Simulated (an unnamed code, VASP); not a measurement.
# P2W: VASP beside the unnamed code

Aim: how closely do two programs agree when they are given the same cell, functional and k mesh?

Program: the unnamed code. Level of theory: plane waves, with VASP 6.6.1 beside it; single point at PBEsol. Results are calculated unless marked as measured.

### Step 1. Set-up

It takes space group Cmc2_1 (No. 36, orthorhombic). Conventional cell: a = 3.165 Å, b = 11.160 Å, c = 4.973 Å, α = 90.00°, β = 90.00°, γ = 90.00°. Nearest to W lie 7 P at 2.48 to 2.49 Å. Nearest to P lie 1 P at 2.15 Å and 3 W at 2.49 Å. P has 1 P at 2.15 Å and 4 W at 2.48 to 2.49 Å nearest. Farther neighbours are not listed.

### Step 2. VASP: single point, PBEsol

With cell and atoms fixed, the geometry can't cause a difference; cores, projectors, grids and the points listed under the comparison can.

Lines of VASP's logs that name or quote its potential files are left out.

Input file INCAR:

```
SYSTEM = P2W
PREC = Accurate
ENCUT = 400
EDIFF = 1E-05
NELM = 100
ISMEAR = 0
SIGMA = 0.05
LREAL = .FALSE.
ALGO = Normal
GGA = PS
NBANDS = 22
LORBIT = 11
LWAVE = .FALSE.
LCHARG = .FALSE.
KPAR = 4
```

Input file POSCAR:

```
P2W
1.0
    1.5824500000     -5.5799500000      0.0000000000
    1.5824500000      5.5799500000      0.0000000000
    0.0000000000      0.0000000000      4.9732000000
W P
2 4
Direct
    0.0931400000      0.9068600000      0.5000000000
    0.9068600000      0.0931400000      0.0000000000
    0.2980000000      0.7020000000      0.3003000000
    0.7020000000      0.2980000000      0.8003000000
    0.4299000000      0.5701000000      0.6167000000
    0.5701000000      0.4299000000      0.1167000000
```

Input file KPOINTS:

```
Automatic mesh
0
Gamma
8 8 4
0 0 0
```

Potentials, in the order of the species: W and P (PBE family, release 64).

Started as:

```console
$ mpirun -np 4 vasp_std
```

Numbers of over 12 decimals in the logs are rounded to 6 here.

The log of the run:

```text
[banner, memory and clock lines left out]
running    4 mpi-ranks, on    1 nodes
 distrk:  each k-point on    1 cores,    4 groups
 distr:  one band on    1 cores,    1 groups

 POSCAR found type information on POSCAR W P
 POSCAR found :  2 types and       6 ions
|                                                                             |
|               ----> ADVICE to this user running VASP <----                  |
|                                                                             |
|     You enforced a specific xc type in the INCAR file but a different       |
|     [... a line on the potential file left out ...]
|     I HOPE YOU KNOW WHAT YOU ARE DOING!                                     |
|                                                                             |

 LDA part: xc-table for (Slater+PW92), standard interpolation
 POSCAR, INCAR and KPOINTS ok, starting setup
 FFT: planning ... GRIDC
 FFT: planning ... GRID_SOFT
 FFT: planning ... GRID
 WAVECAR not read
 entering main loop
       N       E                     dE             d eps       ncg     rms          rms(c)
DAV:   1     0.909904089006E+02    0.90990E+02   -0.11912E+04  2772   0.104E+03
DAV:   2    -0.472840565962E+02   -0.13827E+03   -0.12998E+03  3646   0.236E+02
DAV:   3    -0.553827067371E+02   -0.80987E+01   -0.78550E+01  3768   0.521E+01
DAV:   4    -0.555764286931E+02   -0.19372E+00   -0.19246E+00  3786   0.852E+00
DAV:   5    -0.555811025462E+02   -0.46739E-02   -0.46702E-02  3782   0.112E+00    0.371E+01
DAV:   6    -0.539878739504E+02    0.15932E+01   -0.72830E+00  4278   0.133E+01    0.153E+01
DAV:   7    -0.537406855416E+02    0.24719E+00   -0.13635E+00  3688   0.697E+00    0.922E+00
DAV:   8    -0.536606417750E+02    0.80044E-01   -0.22863E-01  3890   0.306E+00    0.703E-01
DAV:   9    -0.536597260199E+02    0.91576E-03   -0.19432E-02  3674   0.786E-01    0.496E-01
DAV:  10    -0.536595759780E+02    0.15004E-03   -0.18435E-03  3612   0.253E-01    0.233E-01
DAV:  11    -0.536595284145E+02    0.47564E-04   -0.42927E-04  3812   0.120E-01    0.670E-02
DAV:  12    -0.536595288914E+02   -0.47692E-06   -0.75137E-05  3476   0.592E-02
   1 F= -.53659529E+02 E0= -.53658961E+02  d E =-.113656E-02
```

OUTCAR, selected parts (step 2):

```text
ion  position               nearest neighbor table
   1  0.093  0.907  0.500-   5 2.48   5 2.48   6 2.49   6 2.49   4 2.49   4 2.49   3 2.49   2 3.24
                             2 3.24
   2  0.907  0.093  0.000-   6 2.48   6 2.48   5 2.49   5 2.49   3 2.49   3 2.49   4 2.49   1 3.24
                             1 3.24
   3  0.298  0.702  0.300-   5 2.15   2 2.49   2 2.49   1 2.49
   4  0.702  0.298  0.800-   6 2.15   1 2.49   1 2.49   2 2.49
   5  0.430  0.570  0.617-   3 2.15   1 2.48   1 2.48   2 2.49   2 2.49   6 2.94   6 2.94
   6  0.570  0.430  0.117-   4 2.15   2 2.48   2 2.48   1 2.49   1 2.49   5 2.94   5 2.94

  LATTYP: Found a base centered orthorhombic cell.
 ALAT       =     3.1649000000
 B/A-ratio  =     3.5261461658
 C/A-ratio  =     1.5713608645

 Subroutine GETGRP returns: Found  4 space group operations
 (whereof  2 operations were pure point group operations)

The static configuration has the point symmetry C_1h.
 The point group associated with its full space group is C_2v.

 Found     63 irreducible k-points:

   k-points           NKPTS =     63   k-points in BZ     NKDIM =     63   number of bands    NBANDS=     22

   dimension x,y,z NGX =    40 NGY =   40 NGZ =   32
   dimension x,y,z NGXF=    80 NGYF=   80 NGZF=   64

   ENCUT  =  400.0 eV  29.40 Ry    5.42 a.u.   9.46  9.46  8.11*2*pi/ulx,y,z

   NELECT =      32.0000    total number of electrons

 k-points in reciprocal lattice and weights: Automatic mesh
   0.00000000  0.00000000  0.00000000       0.004
   0.12500000  0.00000000  0.00000000       0.016
   0.25000000  0.00000000  0.00000000       0.016
   0.37500000  0.00000000  0.00000000       0.016
   0.50000000  0.00000000  0.00000000       0.008
   0.12500000  0.12500000  0.00000000       0.008
   0.25000000  0.12500000  0.00000000       0.016
   0.37500000  0.12500000  0.00000000       0.016
   0.50000000  0.12500000  0.00000000       0.016
[...]
-0.37500000  0.37500000  0.50000000       0.008
   0.50000000  0.50000000  0.50000000       0.004

 average (electrostatic) potential at core
       1 -36.2310       2 -36.2310       3 -79.8292       4 -79.8292       5 -80.1129
       6 -80.1129

 E-fermi :   9.2506

 k-point     1 :       0.0000    0.0000    0.0000
  band No.  band energies     occupation
    ...
     12       6.5999      2.00000
     13       6.9760      2.00000
     14       7.5816      2.00000
     15       7.9150      2.00000
     16       8.2068      2.00000
     17       9.4031      0.00002
     18      10.4442      0.00000
     19      10.4647      0.00000
     20      11.1153      0.00000
     21      11.9454      0.00000
    ...

 k-point     2 :       0.1250    0.0000    0.0000
  band No.  band energies     occupation
    ...
     12       6.5340      2.00000
     13       6.7974      2.00000
     14       7.4273      2.00000
     15       8.1301      2.00000
     16       8.5842      2.00000
     17       9.8785      0.00000
     18      10.1250      0.00000
     19      10.9593      0.00000
     20      11.2377      0.00000
     21      11.8717      0.00000
    ...

 k-point     3 :       0.2500    0.0000    0.0000
  band No.  band energies     occupation
    ...
     12       6.1571      2.00000
     13       6.3376      2.00000
     14       6.9412      2.00000
     15       8.0620      2.00000
     16       9.0692      2.00000
     17       9.9731      0.00000
     18      10.3342      0.00000
     19      11.1612      0.00000
     20      11.8021      0.00000
     21      12.2182      0.00000
    ...

  Total       -1.7656553     -1.0658339     -1.1577692      0.0000000      0.0000000      0.0000000
  in kB      -32.2099669    -19.4434759    -21.1206047      0.0000000      0.0000000      0.0000000
  external PRESSURE =     -24.2580158 kB  Pullay stress =       0.0000000 kB

  energy-cutoff  :      400.00
  volume of cell :       87.83
      direct lattice vectors                 reciprocal lattice vectors
     1.582450000 -5.579950000  0.000000000     0.315965749 -0.089606538  0.000000000
     1.582450000  5.579950000  0.000000000     0.315965749  0.089606538  0.000000000
     0.000000000  0.000000000  4.973200000     0.000000000  0.000000000  0.201077777

 POSITION                                       TOTAL-FORCE (eV/Angst)
 -----------------------------------------------------------------------------------
      1.58245      4.54052      2.48660         0.000000     -0.019178     -0.015160
      1.58245     -4.54052      0.00000         0.000000      0.019178     -0.015160
      1.58245      2.25430      1.49345         0.000000      0.142291     -0.097166
      1.58245     -2.25430      3.98005         0.000000     -0.142291     -0.097166
      1.58245      0.78231      3.06697         0.000000     -0.110166      0.112326
      1.58245     -0.78231      0.58037         0.000000      0.110166      0.112326
 -----------------------------------------------------------------------------------
    total drift:                               -0.000000      0.000000     -0.001194

  FREE ENERGIE OF THE ION-ELECTRON SYSTEM (eV)
  ---------------------------------------------------
  free  energy   TOTEN  =       -53.6595288914 eV

  energy  without entropy=      -53.6583923283  energy(sigma->0) =      -53.65896061

 total charge
# of ion       s       p       d       tot
------------------------------------------
    1        0.556   0.671   4.438   5.665
    2        0.556   0.671   4.438   5.665
    3        1.030   1.449   0.000   2.479
    4        1.030   1.449   0.000   2.479
    5        1.021   1.461   0.000   2.481
    6        1.021   1.461   0.000   2.481
--------------------------------------------------
tot          5.212   7.163   8.876  21.251

[... 3 further parts left out ...]
```

The data set W keeps the semicore shell frozen, which is cheaper and a little less accurate.

### Step 3. The unnamed code: single point, PBEsol

The unnamed code runs on its default PAW (the set named soft_2) files.

The same cell, functional, mesh and smearing now go to the unnamed code, which takes its cutoff from its data sets.

Input file input.yaml:

```yaml
crystal:
  lattice:
    - [1.58245, -5.57995, 0.0]
    - [1.58245, 5.57995, 0.0]
    - [0.0, 0.0, 4.9732]
  atoms:
    - { symbol: W, position: [0.09314, 0.90686, 0.5] }
    - { symbol: W, position: [0.90686, 0.09314, 0.0] }
    - { symbol: P, position: [0.298, 0.702, 0.3003] }
    - { symbol: P, position: [0.702, 0.298, 0.8003] }
    - { symbol: P, position: [0.4299, 0.5701, 0.6167] }
    - { symbol: P, position: [0.5701, 0.4299, 0.1167] }
hamiltonian:
  xc: pbesol
  pseudopotentials: { kind: paw }
kpoints:
  mp_grid: { grid: [8, 8, 4] }
scf:
  occupations: { method: gaussian, width: 0.05 }
  n_extra_bands: 5
output:
  forces: true
  stress: true
  eigenvalues: true
```

Started as:

```console
$ dft run input.yaml --threads 4 --pin off --max-ram 9216MiB --backend cpu --events-out ev --progress --plain --runs-dir out
```

The log of the run:

```text
scf.n_extra_bands = 5 over 24 filled bands (N_el = 48.0): the run solves 29 bands
Engine: dft, aarch64-unknown-linux-gnu
Pseudopotentials: kind: paw
Pseudopotential: W, paw, valence charge 14, recommended cutoff 420 eV (normal), W.paw
Pseudopotential: P, paw, valence charge 5, recommended cutoff 420 eV (normal), P.paw
Functional definition: PBEsol
  exchange = pbesol_x
  correlation = pbesol_c
Crystal: 6 atoms, lattice volume = 87.827 Å³
Basis set: ecut = 420 eV, 1735 PW (Γ), exchange–correlation on 80×80×72 points (8 copies of the dense FFT grid, shifted against one another)
Bands: 29, of which v1, the nominal top of the filled ones, is band 24 counted from 1 (23 counted from 0)
Symmetry: 4 space group operations
Space group: Cmc21 (ITA 36), of the structure as read, at distance tolerance 4.4e-5 Å
k-points: 63 of 256 (time reversal used)
Non-local potential: W, projectors of the file, l = 0: 3, l = 1: 2, l = 2: 2, l = 3: 1
Non-local potential: P, projectors of the file, l = 0: 2, l = 1: 2, l = 2: 2
PAW form: soft (Blöchl's): semilocal exchange-correlation on the pseudo side does not see the compensation charge
PAW frozen core: W, regenerated for the run's functional, and the local potential with it (the file was generated under x = pbe(κ = 0.804, μ = 0.219515), c = pbe(β = 0.066725))
PAW frozen core: P, regenerated for the run's functional, and the local potential with it (the file was generated under x = pbe(κ = 0.804, μ = 0.219515), c = pbe(β = 0.066725))
PAW one-centre angular grid: W, 590 points (default); XC on 64 Gauss nodes
PAW one-centre angular grid: P, 110 points (default); XC on 64 Gauss nodes
Initial density: superposition of atomic densities (neutral atoms: chi_scale 0, normalization atom), corrected by the library's trained network
Initial wavefunctions: pseudopotential atomic-orbital guess
Functional: x = pbesol(κ = 0.804, μ = 0.123457), c = pbesol(β = 0.046)
SCF iter   1: F=—  HF=-23476.228141 eV  |F-HF|=—  |Δ(HF+E_count)|=         —  Δρ=8.99e-3  dr2=9.03e-2  ethr=1.77e-3  ⟨swp⟩=6.4  Hψ=9018  notcnv=0
preconditioner: auto → Kerker (q_TF=auto, 2.467 Å⁻¹)  [metal: Δε(μ)=0.044 eV  Ē_g=7.731 eV  σ=0.050 eV  W_gap=0.42  n_scr=22 (ndim 8)  ℏωp=22.4 eV  f_vac=0.000  D(μ)=0.84/eV (n_scr^D=4)]
SCF iter   2: F=—  HF=-23476.212739 eV  |F-HF|=—  |Δ(HF+E_count)|=   1.54e-2  Δρ=4.00e-3  dr2=1.06e-2  ethr=1.88e-4  ⟨swp⟩=2.1  Hψ=2711  notcnv=0  defer=53
SCF iter   3: F=—  HF=-23476.211243 eV  |F-HF|=—  |Δ(HF+E_count)|=   1.50e-3  Δρ=1.41e-3  dr2=1.38e-3  ethr=2.20e-5  ⟨swp⟩=2.7  Hψ=2748  notcnv=0  defer=53
SCF iter   4: F=—  HF=-23476.210974 eV  |F-HF|=—  |Δ(HF+E_count)|=   2.68e-4  Δρ=1.73e-4  dr2=3.08e-5  ethr=2.88e-6  ⟨swp⟩=2.1  Hψ=2598  notcnv=0  defer=53
SCF iter   5: F=—  HF=-23476.210970 eV  |F-HF|=—  |Δ(HF+E_count)|=   4.06e-6  Δρ=3.73e-5  dr2=1.51e-6  ethr=6.41e-8  ⟨swp⟩=2.1  Hψ=2748  notcnv=0  defer=53
SCF iter   6: F=-23476.210970 eV  HF=-23476.210970 eV  |F-HF|=2.08e-8  |Δ(HF+E_count)|=   1.44e-7  Δρ=7.47e-6  dr2=6.17e-8  ethr=2.08e-10  ⟨swp⟩=9.4  Hψ=9412  notcnv=0
SCF 1 converged in 6 iterations: F = -23476.210970 eV  dr2 = 6.17e-8
  greatest PAW one-centre occupation: 1.000 electrons in one spin orbital (limit 2), on the W atom at site 1 (counted from 0), in its partial waves of l = 0
SCF converged after 6 iterations
Free energy (F): -23476.210970 eV
Harris-Foulkes:  -23476.210970 eV  (|F-HF|=2.08e-8)
Internal energy: -23476.209812 eV  (E = F + TS)
E sigma→0 (E₀):  -23476.210391 eV
Entropy (-TS):   -0.001158 eV (-0.193 meV/atom)
Fermi energy:    15.498783 eV
--- Per-component energies (eV) ---
  E_band       = -201.305441
  E_kinetic    = 1197.623756
  E_local      = -2112.139344  (includes V_loc(G=0)·N_el)
  E_nonlocal   = 140.970324
  E_hartree    = 793.898593
  E_xc         = -781.512214
  E_vxc        = -729.379704  (∫ρ·V_xc dr)
  E_paw        = -19089.368641  (= ΣΔE_a)
  E_vpaw       = -286.182778  (= ΣTr[D̂ρ^β])
  E_aug_tail   = -0.000104  (compensation charges beyond the density's cutoff)
  E_ewald      = -3626.310149
  E_core_change = 0.627969  (= ΣΔE_core)
  E_smearing   = -0.001158  (= −TS)
  E_closure    = 0.000000  (closes the sum)
  Σ components = -23476.210970   (vs F -23476.210970, Δ=0.00e0)
--- Forces (eV/Å), atoms counted from 1 ---
  atom   1  W     -0.00000000    -0.01997821    -0.01541622
  atom   2  W      0.00000000     0.01997821    -0.01541622
  atom   3  P      0.00000000     0.14875041    -0.11007714
  atom   4  P     -0.00000000    -0.14875041    -0.11007714
  atom   5  P      0.00000000    -0.12991339     0.12550060
  atom   6  P     -0.00000000     0.12991339     0.12550060
  max |Σ_I F_I| component: 1.45e-5 eV/Å
--- Stress (GPa, compression-positive) ---
       -2.819799       0.000000      -0.000000
        0.000000      -1.802241       0.000000
       -0.000000       0.000000      -1.882862
  P = ⅓ Tr σ = -2.1683 GPa (-21.683 kbar)
--- Band table (eV; the first three rows and the last of 63) ---
  k-point 0: bands = [... 20 lower, 13.2288, 13.8268, 14.1635, 14.4595, 15.6483, 16.6897, 16.7092, 17.3584, ... 1 higher]
  k-point 1: bands = [... 20 lower, 13.9272, 14.1136, 14.1779, 15.0410, 15.9392, 16.6627, 16.9430, 17.8781, ... 1 higher]
  k-point 2: bands = [... 20 lower, 14.2066, 14.2066, 15.1838, 15.1838, 16.3389, 16.3389, 17.3362, 17.3362, ... 1 higher]
  k-point 62: bands = [... 20 lower, 13.6099, 13.6099, 14.2335, 14.2335, 16.3828, 16.3828, 18.1302, 18.1302, ... 1 higher]
```

Elapsed: 3.9 s, on 4 threads of Arm Neoverse V1, shared host; peak memory 0.43 GiB.

The run ends at a pressure of -2.17 GPa, with forces up to 0.19 eV/Å.

### Step 4. Side by side

Known differences besides the PAW data sets themselves: the data sets hold 48 valence electrons in the unnamed code (default PAW (the set named soft_2) files) and 32 in VASP; the cutoff is 420 eV in the unnamed code and 400 eV in VASP; the unnamed code makes its cores anew for this functional, VASP keeps those of its PBE data sets; VASP leaves aspherical gradient terms in its spheres out (LASPH is not set), the unnamed code keeps them. Total energies have different zeros and are not compared.

Both answers:

```
      quantity  unnamed  VASP  difference
pressure (GPa)   -2.17  -2.43       +0.26
```

Forces (eV/Å; atoms numbered as in POSCAR):

```
atom        unnamed x, y, z           VASP x, y, z
  W1  0.000, -0.020, -0.015  0.000, -0.019, -0.015
  W2   0.000, 0.020, -0.015   0.000, 0.019, -0.015
  P3   0.000, 0.149, -0.110   0.000, 0.142, -0.097
  P4  0.000, -0.149, -0.110  0.000, -0.142, -0.097
  P5   0.000, -0.130, 0.126   0.000, -0.110, 0.112
  P6    0.000, 0.130, 0.126    0.000, 0.110, 0.112
```

The forces differ by 9.3 meV/Å r.m.s., which is 11.9 % of the r.m.s. force of 0.08 eV/Å (both taken over all components).

### Step 5. What came out

```yaml
r_m_s_force_difference_single_point_pbesol: 9.3 meV/Å
```

**Reading.** The r.m.s. force difference is 9.3 meV/Å (single point, PBEsol), within the 12 meV/Å picked in this series as the mark of a large difference. How closely two codes agree says nothing of how well the functional describes the real material.

[Lines on the potential files, build, host, timing and source positions are cut from VASP's logs without a mark.]

[Logs are printed without paths, hosts, clocks, repeated set-up lines and the standing remarks that a program may print on its own settings, such as how far it seeks lower states.]

[Hosts, paths, dates, database ids (printed as entryN), source tags and the programs' standing remarks are cut or masked in the printed files.]
